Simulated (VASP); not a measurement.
Set up this calculation in VASP 6.6.1, as the native input.

```
Task                   : md scan
Functional             : PBE
Potentials or basis    : VASP PAW PBE potentials, release 64 (Ba_sv, Te)
Cutoff                 : 300 eV
k mesh                 : 6 × 6 × 6
Occupations            : gaussian, width 0.03 eV
Spin                   : no spin polarisation
Mode name              : optical mode at Gamma along x
Step ang               : 0.01
Start ang              : -0.04
Mode mass amu          : 66.1425
Ladder                 : scan
Ladder role            : point
Ladder axis            : EDIFF
Ladder value           : 1e-06
Further INCAR settings : ALGO = Normal; EDIFF = 1e-06; ISYM = 0; IBRION = 0; POTIM = 1; NSW = 9
```

The structure of BaTe lies in POSCAR:

```
BaTe
1.0
    4.2624660000      0.0000000000      0.0000000000
    0.0000000000      4.2624660000      0.0000000000
    0.0000000000      0.0000000000      4.2624660000
Ba Te
1 1
Direct
   -0.0045198447      0.0000000000      0.0000000000
    0.5048643943      0.5000000000      0.5000000000

    0.0048164211   0.0000000000   0.0000000000
   -0.0051835789   0.0000000000   0.0000000000
```

The cell comes from a database or a generator and needn't be the stable form of this composition.

The input as run:

INCAR

```
GGA = PE
PREC = Accurate
ENCUT = 300
EDIFF = 1E-6
ALGO = Normal
LREAL = F
LASPH = T
ISMEAR = 0
SIGMA = 0.03
ISYM = 0
LWAVE = F
LCHARG = F
IBRION = 0
SMASS = -2
POTIM = 1
NSW = 9
NELMIN = 4
KPAR = 2
```

KPOINTS

```
Automatic mesh
0
Gamma
  6 6 6
  0 0 0
```

Potentials or basis: VASP PAW PBE potentials, release 64 (Ba_sv, Te).

Run with:

```sh
$ cat potpaw_PBE.64/Ba_sv/POTCAR potpaw_PBE.64/Te/POTCAR > POTCAR
$ mpirun -np 2 vasp_std > vasp.out
```

Run time: 37 s on 2 MPI ranks on Intel(R) Xeon(R) Platinum 8259CL CPU @ 2.50GHz (Skylake/Cascade Lake), on a shared host, peak memory 0.21 GiB a rank.
